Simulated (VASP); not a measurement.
# TaRu (Pm-3m) in VASP: a series of runs

TaRu is run at these levels: r2SCAN; tasks: electric field gradients.

Everything below comes from runs of VASP 6.6.1. Logs are shortened: lines on timing, memory, paths and dates and some standing lists are left out, and cuts for length are marked.

## 1. The cell of the first run

Symmetry: Pm-3m, No. 221, cubic system. The conventional cell has a = 3.115 Å, b = 3.115 Å, c = 3.115 Å, α = 90.00°, β = 90.00°, γ = 90.00°. Within 3.6 Å of Ta (site symmetry m-3m) lie 8 Ru at 2.70 Å and 6 Ta at 3.11 Å. Ru (site symmetry m-3m) has 8 Ta at 2.70 Å and 6 Ru at 3.11 Å within 3.6 Å.

## 2. Electric field gradients, r2SCAN (volume scaled by 0.9405)

Input file POSCAR:

```
TaRu
1.0
    3.1145014858      0.0000000000      0.0000000000
    0.0000000000      3.1145014858      0.0000000000
    0.0000000000      0.0000000000      3.1145014858
Ta Ru
1 1
Direct
    0.5000000000      0.5000000000      0.5000000000
    0.0000000000      0.0000000000      0.0000000000
```

Input file INCAR.step1:

```
PREC     = Accurate       # precision mode
ENCUT    = 520            # plane-wave cutoff, eV
ISMEAR   = -1             # smearing method
SIGMA    = 0.03           # smearing width, eV
LREAL    = F              # projectors in reciprocal space
LASPH    = T              # aspherical terms in the spheres
NELM     = 80             # most SCF steps
NBANDS   = 20             # bands
GGA      = PE             # functional
ALGO     = Normal         # electronic algorithm
EDIFF    = 1E-4           # SCF threshold, eV
LWAVE    = T              # write WAVECAR
LCHARG   = F              # write CHGCAR
```

Input file INCAR.step2:

```
PREC     = Accurate       # precision mode
ENCUT    = 520            # plane-wave cutoff, eV
EDIFF    = 1E-8           # SCF threshold, eV
ISMEAR   = -1             # smearing method
SIGMA    = 0.03           # smearing width, eV
LREAL    = F              # projectors in reciprocal space
LASPH    = T              # aspherical terms in the spheres
NELM     = 80             # most SCF steps
ALGO     = Normal         # electronic algorithm
ISIF     = 2              # what is computed and relaxed
LWAVE    = F              # write WAVECAR
LCHARG   = F              # write CHGCAR
METAGGA  = R2SCAN         # meta-GGA
LMIXTAU  = T            
LEFG     = T            
NBANDS   = 20             # bands
ISTART   = 1
```

Input file KPOINTS:

```
Automatic mesh
0
Gamma
  11 11 11
```

Potentials or basis: VASP PAW PBE potentials, release 64 (Ta_pv, Ru_pv).

On the command line:

```console
$ cat potpaw_PBE.64/Ta_pv/POTCAR potpaw_PBE.64/Ru_pv/POTCAR > POTCAR
$ cp INCAR.step1 INCAR
$ mpirun -np 1 vasp_std > vasp.out
$ cp INCAR.step2 INCAR
$ mpirun -np 1 vasp_std > vasp.out
```

OUTCAR:

```text
PREC = Accurate
   ENCUT = 520
   EDIFF = 1E-8
   ISMEAR = -1
   LREAL = F
   LASPH = T
   NELM = 80
   ISIF = 2
   METAGGA = R2SCAN
   ISTART = 1

 ion  position               nearest neighbor table
   1  0.500  0.500  0.500-   2 2.70   2 2.70   2 2.70   2 2.70   2 2.70   2 2.70   2 2.70   2 2.70

   2  0.000  0.000  0.000-   1 2.70   1 2.70   1 2.70   1 2.70   1 2.70   1 2.70   1 2.70   1 2.70

  LATTYP: Found a simple cubic cell.
 ALAT       =     3.1145014858

  Lattice vectors:

 A1 = (   3.1145014858,   0.0000000000,   0.0000000000)
 A2 = (   0.0000000000,   3.1145014858,   0.0000000000)
 A3 = (   0.0000000000,   0.0000000000,   3.1145014858)

Analysis of symmetry for initial positions (statically):
=====================================================================
 Subroutine PRICEL returns:
 Original cell was already a primitive cell.

 Routine SETGRP: Setting up the symmetry group for a
 simple cubic supercell.

 Subroutine GETGRP returns: Found 48 space group operations
 (whereof 48 operations were pure point group operations)
 out of a pool of 48 trial point group operations.

The static configuration has the point symmetry O_h .

Analysis of symmetry for dynamics (positions and initial velocities):
=====================================================================
 Subroutine PRICEL returns:
 Original cell was already a primitive cell.

 Routine SETGRP: Setting up the symmetry group for a
 simple cubic supercell.

 Subroutine GETGRP returns: Found 48 space group operations
 (whereof 48 operations were pure point group operations)
 out of a pool of 48 trial point group operations.

The dynamic configuration has the point symmetry O_h .

 Subroutine INISYM returns: Found 48 space group operations
 (whereof 48 operations are pure point group operations),
 and found     1 'primitive' translations

----------------------------------------------------------------------------------------

                                     Primitive cell

  volume of cell :      30.2110

  direct lattice vectors                    reciprocal lattice vectors
     3.114501486  0.000000000  0.000000000     0.321078672  0.000000000  0.000000000
     0.000000000  3.114501486  0.000000000     0.000000000  0.321078672  0.000000000
     0.000000000  0.000000000  3.114501486     0.000000000  0.000000000  0.321078672

  length of vectors
     3.114501486  3.114501486  3.114501486     0.321078672  0.321078672  0.321078672

  position of ions in fractional coordinates (direct lattice)
     0.500000000  0.500000000  0.500000000
     0.000000000  0.000000000  0.000000000

  ion indices of the primitive-cell ions
   primitive index   ion index
                 1           1
                 2           2

----------------------------------------------------------------------------------------

 KPOINTS: Automatic mesh

Automatic generation of k-mesh.
 Grid dimensions read from file:
 generate k-points for:   11   11   11

 Generating k-lattice:

  Cartesian coordinates                     Fractional coordinates (reciprocal lattice)
     0.029188970  0.000000000  0.000000000     0.090909091  0.000000000  0.000000000
     0.000000000  0.029188970  0.000000000     0.000000000  0.090909091  0.000000000
     0.000000000  0.000000000  0.029188970     0.000000000  0.000000000  0.090909091

  Length of vectors
     0.029188970  0.029188970  0.029188970

  Shift w.r.t. Gamma in fractional coordinates (k-lattice)
     0.000000000  0.000000000  0.000000000

 Subroutine IBZKPT returns following result:
 ===========================================

 Found     56 irreducible k-points:

 Following reciprocal coordinates:
            Coordinates               Weight
  0.000000  0.000000  0.000000      1.000000
  0.090909  0.000000  0.000000      6.000000
  0.181818  0.000000  0.000000      6.000000
  0.272727  0.000000  0.000000      6.000000
  0.363636  0.000000  0.000000      6.000000
  0.454545  0.000000  0.000000      6.000000
[... 16 lines left out ...]
  0.181818  0.090909  0.090909     24.000000
  0.272727  0.090909  0.090909     24.000000
 [... further k-points ...]
   k-points           NKPTS =     56   k-points in BZ     NKDIM =     56   number of bands    NBANDS=     20
   number of dos      NEDOS =    301   number of ions     NIONS =      2
   total plane-waves  NPLWV =  13824
   dimension x,y,z NGX =    24 NGY =   24 NGZ =   24
   dimension x,y,z NGXF=    48 NGYF=   48 NGZF=   48
   ions per type =               1   1
   NGX,Y,Z   is equivalent  to a cutoff of  12.81, 12.81, 12.81 a.u.
   NGXF,Y,Z  is equivalent  to a cutoff of  25.62, 25.62, 25.62 a.u.
 SYSTEM =  unknown system
   PREC   = accura    normal or accurate (medium, high low for compatibility)
   ISTART =      1    job   : 0-new  1-cont  2-samecut
   ICHARG =      0    charge: 1-file 2-atom 10-const
   ISPIN  =      1    spin polarized calculation?
   LNONCOLLINEAR =      F non collinear calculations
   LSORBIT =      F    spin-orbit coupling
   LASPH  =      T    aspherical Exc in radial PAW
   ENCUT  =  520.0 eV  38.22 Ry    6.18 a.u.   5.79  5.79  5.79*2*pi/ulx,y,z
   NELM   =     80;   NELMIN=  2; NELMDL=  0     # of ELM steps
   EDIFF  = 0.1E-07   stopping-criterion for ELM
   LREAL  =      F    real-space projection
   EDIFFG = 0.1E-06   stopping-criterion for IOM
   NSW    =      0    number of steps for IOM
   IBRION =     -1    ionic relax: 0-MD 1-quasi-New 2-CG
   NFREE  =      0    steps in history (QN), initial steepest desc. (CG)
   ISIF   =      2    stress and relaxation
   ISYM   =      2    0-nonsym 1-usesym 2-fastsym
   POTIM  = 0.5000    time-step for ionic-motion
   TEBEG  =    0.0;   TEEND  =   0.0 temperature during run
   PSTRESS=    0.0 pullay stress
   NELECT =      25.0000    total number of electrons
   NUPDOWN=      -1.0000    fix difference up-down
   EMIN   =  10.00;   EMAX   =-10.00  energy-range for DOS
   EFERMI =   0.00;   METHOD = LEGACY
   ISMEAR =    -1;   SIGMA  =   0.03  broadening in eV -4-tet -1-fermi 0-gaus
   EFERMI_NEDOS =   21; number of points for ismear=-14 and -15
   IALGO  =     38    algorithm
   IMIX   =      4    mixing-type and parameters
     AMIX     =   0.40;   BMIX     =  1.00
     AMIX_MAG =   1.60;   BMIX_MAG =  1.00
  volume/ion in A,a.u.               =      15.11       101.94
  Fermi-wavevector in a.u.,A,eV,Ry     =   1.536973  2.904458 32.140860  2.362287
  Thomas-Fermi vector in A             =   2.643547
   LORBIT       =      0    0 simple, 1 ext, 2 COOP (PROOUT), +10 PAW based schemes
   METAGGA = R2SCAN    functional components
   LHFCALC =     F    Hartree Fock is set to
   AEXX    =    0.0000 exact exchange contribution
   IVDW    =     0    specifies the selected vdW correction
   LEPSILON=     F    determine dielectric tensor
   LRPA    =     F    only Hartree local field effects (RPA)
 non-spin polarized calculation
  energy-cutoff  :      520.00
  volume of cell :       30.21
 maximum number of plane-waves:       837
 NGX is ok and might be reduce to    24
   NGX = 11   NGY = 11   NGZ = 11

 number of electron      25.0000001 magnetization

 Free energy of the ion-electron system (eV)
  ---------------------------------------------------
  ext. energy  EPLUGINS =         0.00000000
  ---------------------------------------------------
  free energy    TOTEN  =       -74.58416318 eV

  energy without entropy =      -74.57488504  energy(sigma->0) =      -74.57952411

 E-fermi :  10.2440     XC(G=0): -14.7760

 val. band max:       10.2433950271   @ k =   0.4545   0.4545   0.3636
 cond. band min:      10.2564081970   @ k =   0.4545   0.4545   0.1818
 fundamental gap:      0.0130131700
 Fermi energy:        10.2439978590

 k-point     1 :       0.0000    0.0000    0.0000
  band No.  band energies     occupation
      1     -34.5951      2.00000
      2     -34.5951      2.00000
      3     -34.5951      2.00000
      4     -26.0403      2.00000
      5     -26.0403      2.00000
      6     -26.0403      2.00000
[... 12 lines left out ...]
     19      18.9517      0.00000
     20      18.9517      0.00000

 k-point     2 :       0.0909    0.0000    0.0000
  band No.  band energies     occupation
      1     -34.6055      2.00000
      2     -34.5929      2.00000
      3     -34.5929      2.00000
      4     -26.0763      2.00000
      5     -26.0407      2.00000
      6     -26.0407      2.00000
[... 12 lines left out ...]
     19      18.5691      0.00000
     20      19.8433      0.00000
[... 465 lines left out ...]
      3     -34.5940      2.00000
      4     -26.1706      2.00000
      5     -26.0745      2.00000
      6     -26.0689      2.00000
[... 12 lines left out ...]
     19      18.5698      0.00000
     20      20.4142      0.00000

 k-point    24 :       0.2727    0.0909    0.0909
  band No.  band energies     occupation
      1     -34.6705      2.00000
      2     -34.5906      2.00000
      3     -34.5897      2.00000
      4     -26.2864      2.00000
      5     -26.0710      2.00000
      6     -26.0701      2.00000
[... 12 lines left out ...]
     19      18.5683      0.00000
     20      20.4172      0.00000

 [... further k-points ...]
[... 5 lines left out ...]
  --------------------------------------------------------------------------------------
  -------------------------------------------------------------------------------------
  Total        2.3346416      2.3346416      2.3346416      0.0000000      0.0000000      0.0000000
  in kB      123.8126920    123.8126920    123.8126920      0.0000000      0.0000000      0.0000000
  external PRESSURE =     123.8126920 kB  Pullay stress =       0.0000000 kB

 VOLUME and BASIS-vectors are now :
 -----------------------------------------------------------------------------
  energy-cutoff  :      520.00
  volume of cell :       30.21
      direct lattice vectors                 reciprocal lattice vectors
     3.114501486  0.000000000  0.000000000     0.321078672  0.000000000  0.000000000
     0.000000000  3.114501486  0.000000000     0.000000000  0.321078672  0.000000000
     0.000000000  0.000000000  3.114501486     0.000000000  0.000000000  0.321078672

 POSITION                                       TOTAL-FORCE (eV/Angst)
 -----------------------------------------------------------------------------------
      1.55725      1.55725      1.55725         0.000000      0.000000      0.000000
      0.00000      0.00000      0.00000         0.000000      0.000000      0.000000
 -----------------------------------------------------------------------------------
    total drift:                                0.000000      0.000000     -0.000000

  FREE ENERGIE OF THE ION-ELECTRON SYSTEM (eV)
  ---------------------------------------------------
  free  energy   TOTEN  =       -74.5841631840 eV

  energy  without entropy=      -74.5748850398  energy(sigma->0) =      -74.57952411

 Electric field gradients (V/A^2)
---------------------------------------------------------------------
 ion       V_xx      V_yy      V_zz      V_xy      V_xz      V_yz
---------------------------------------------------------------------
   1      -0.000    -0.000     0.000    -0.000     0.000    -0.000
   2       0.000     0.000     0.000    -0.000    -0.000    -0.000
---------------------------------------------------------------------

 Electric field gradients after diagonalization (V/A^2)
 (convention: |V_zz| > |V_xx| > |V_yy|)
----------------------------------------------------------------------
 ion       V_xx      V_yy      V_zz     asymmetry (V_yy - V_xx)/ V_zz
----------------------------------------------------------------------
   1      -0.000     0.000    -0.000      -1.036
   2       0.000     0.000     0.000      -0.305
----------------------------------------------------------------------

           NMR quadrupolar parameters

 Cq : quadrupolar parameter    Cq=e*Q*V_zz/h
 eta: asymmetry parameters     (V_yy - V_xx)/ V_zz
 Q  : nuclear electric quadrupole moment in mb (millibarn)
----------------------------------------------------------------------
 ion       Cq(MHz)       eta       Q (mb)
----------------------------------------------------------------------
   1      -0.000      -1.036       1.000
   2       0.000      -0.305       1.000
----------------------------------------------------------------------
```

It took 57 s on 1 thread of AMD EPYC 9R45 (Zen 5), shared host; peak memory 0.13 GiB.

What came out:

| Quantity | Value |
| --- | --- |
| Free energy | -74.5842 eV |
| Pressure | 12.4 GPa |

Caveat: the cell differs from its parent crystal (volume scaled by 0.9405); without QUAD_EFG the Cq values of the log hold for a quadrupole moment of 1 mb, not for the nuclei; the PAW data sets were made with another functional, which shifts forces and pressure a little; spin-orbit coupling is left out, which moves the levels of the heavy elements.

## 3. Electric field gradients, r2SCAN

This run uses another cell than the first one, of 16.06 Å³/atom, 1.063 times its volume.

Input file POSCAR:

```
TaRu
1.0
    3.1788420000      0.0000000000      0.0000000000
    0.0000000000      3.1788420000      0.0000000000
    0.0000000000      0.0000000000      3.1788420000
Ta Ru
1 1
Direct
    0.5000000000      0.5000000000      0.5000000000
    0.0000000000      0.0000000000      0.0000000000
```

Input file INCAR.step1:

```
PREC = Accurate
ENCUT = 520
ISMEAR = -1
SIGMA = 0.03
LREAL = False
LASPH = True
NELM = 80
NBANDS = 20
GGA = PE
ALGO = Normal
EDIFF = 1E-4
LWAVE = True
LCHARG = False
```

Input file INCAR.step2:

```
PREC = Accurate
ENCUT = 520
EDIFF = 1E-8
ISMEAR = -1
SIGMA = 0.03
LREAL = False
LASPH = True
NELM = 80
ALGO = Normal
ISIF = 2
LWAVE = False
LCHARG = False
METAGGA = R2SCAN
LMIXTAU = True
LEFG = True
NBANDS = 20
ISTART = 1
```

Input file KPOINTS:

```
regular mesh
0
Gamma
  11 11 11
```

Potentials or basis: VASP PAW PBE potentials, release 64 (Ta_pv, Ru_pv).

On the command line:

```console
$ cat potpaw_PBE.64/Ta_pv/POTCAR potpaw_PBE.64/Ru_pv/POTCAR > POTCAR
$ cp INCAR.step1 INCAR
$ mpirun -np 1 vasp_std > vasp.out
$ cp INCAR.step2 INCAR
$ mpirun -np 1 vasp_std > vasp.out
```

OUTCAR:

```text
PREC = Accurate
   ENCUT = 520
   EDIFF = 1E-8
   ISMEAR = -1
   LREAL = False
   LASPH = True
   NELM = 80
   ISIF = 2
   METAGGA = R2SCAN
   ISTART = 1

 ion  position               nearest neighbor table
   1  0.500  0.500  0.500-   2 2.75   2 2.75   2 2.75   2 2.75   2 2.75   2 2.75   2 2.75   2 2.75

   2  0.000  0.000  0.000-   1 2.75   1 2.75   1 2.75   1 2.75   1 2.75   1 2.75   1 2.75   1 2.75

  LATTYP: Found a simple cubic cell.
 ALAT       =     3.1788420000

  Lattice vectors:

 A1 = (   3.1788420000,   0.0000000000,   0.0000000000)
 A2 = (   0.0000000000,   3.1788420000,   0.0000000000)
 A3 = (   0.0000000000,   0.0000000000,   3.1788420000)

Analysis of symmetry for initial positions (statically):
=====================================================================
 Subroutine PRICEL returns:
 Original cell was already a primitive cell.

 Routine SETGRP: Setting up the symmetry group for a
 simple cubic supercell.

[... 740 lines left out ...]
  volume of cell :       32.12
      direct lattice vectors                 reciprocal lattice vectors
     3.178842000  0.000000000  0.000000000     0.314579963  0.000000000  0.000000000
     0.000000000  3.178842000  0.000000000     0.000000000  0.314579963  0.000000000
     0.000000000  0.000000000  3.178842000     0.000000000  0.000000000  0.314579963

 POSITION                                       TOTAL-FORCE (eV/Angst)
 -----------------------------------------------------------------------------------
      1.58942      1.58942      1.58942         0.000000      0.000000      0.000000
      0.00000      0.00000      0.00000         0.000000      0.000000      0.000000
 -----------------------------------------------------------------------------------
    total drift:                                0.000000      0.000000     -0.000000

  FREE ENERGIE OF THE ION-ELECTRON SYSTEM (eV)
  ---------------------------------------------------
  free  energy   TOTEN  =       -74.6239347412 eV

  energy  without entropy=      -74.6128683869  energy(sigma->0) =      -74.61840156

 Electric field gradients (V/A^2)
---------------------------------------------------------------------
 ion       V_xx      V_yy      V_zz      V_xy      V_xz      V_yz
---------------------------------------------------------------------
   1      -0.000    -0.000     0.000    -0.000    -0.000    -0.000
   2       0.000     0.000    -0.000     0.000    -0.000    -0.000
---------------------------------------------------------------------

 Electric field gradients after diagonalization (V/A^2)
 (convention: |V_zz| > |V_xx| > |V_yy|)
----------------------------------------------------------------------
 ion       V_xx      V_yy      V_zz     asymmetry (V_yy - V_xx)/ V_zz
----------------------------------------------------------------------
   1      -0.000    -0.000     0.000       0.032
   2       0.000     0.000    -0.000       0.047
----------------------------------------------------------------------

           NMR quadrupolar parameters

 Cq : quadrupolar parameter    Cq=e*Q*V_zz/h
 eta: asymmetry parameters     (V_yy - V_xx)/ V_zz
 Q  : nuclear electric quadrupole moment in mb (millibarn)
----------------------------------------------------------------------
 ion       Cq(MHz)       eta       Q (mb)
----------------------------------------------------------------------
   1       0.000       0.032       1.000
   2      -0.000       0.047       1.000
----------------------------------------------------------------------
```

Wall time 76 s (1 thread of AMD EPYC 9R45 (Zen 5), shared host); peak memory 0.13 GiB.

Results:

```yaml
Free_energy: -74.6239 eV
Pressure: -4.9 GPa
```

Caveat: without QUAD_EFG the Cq values of the log hold for a quadrupole moment of 1 mb, not for the nuclei; the PAW data sets were made with another functional, which shifts forces and pressure a little; spin-orbit coupling is left out, which moves the levels of the heavy elements.
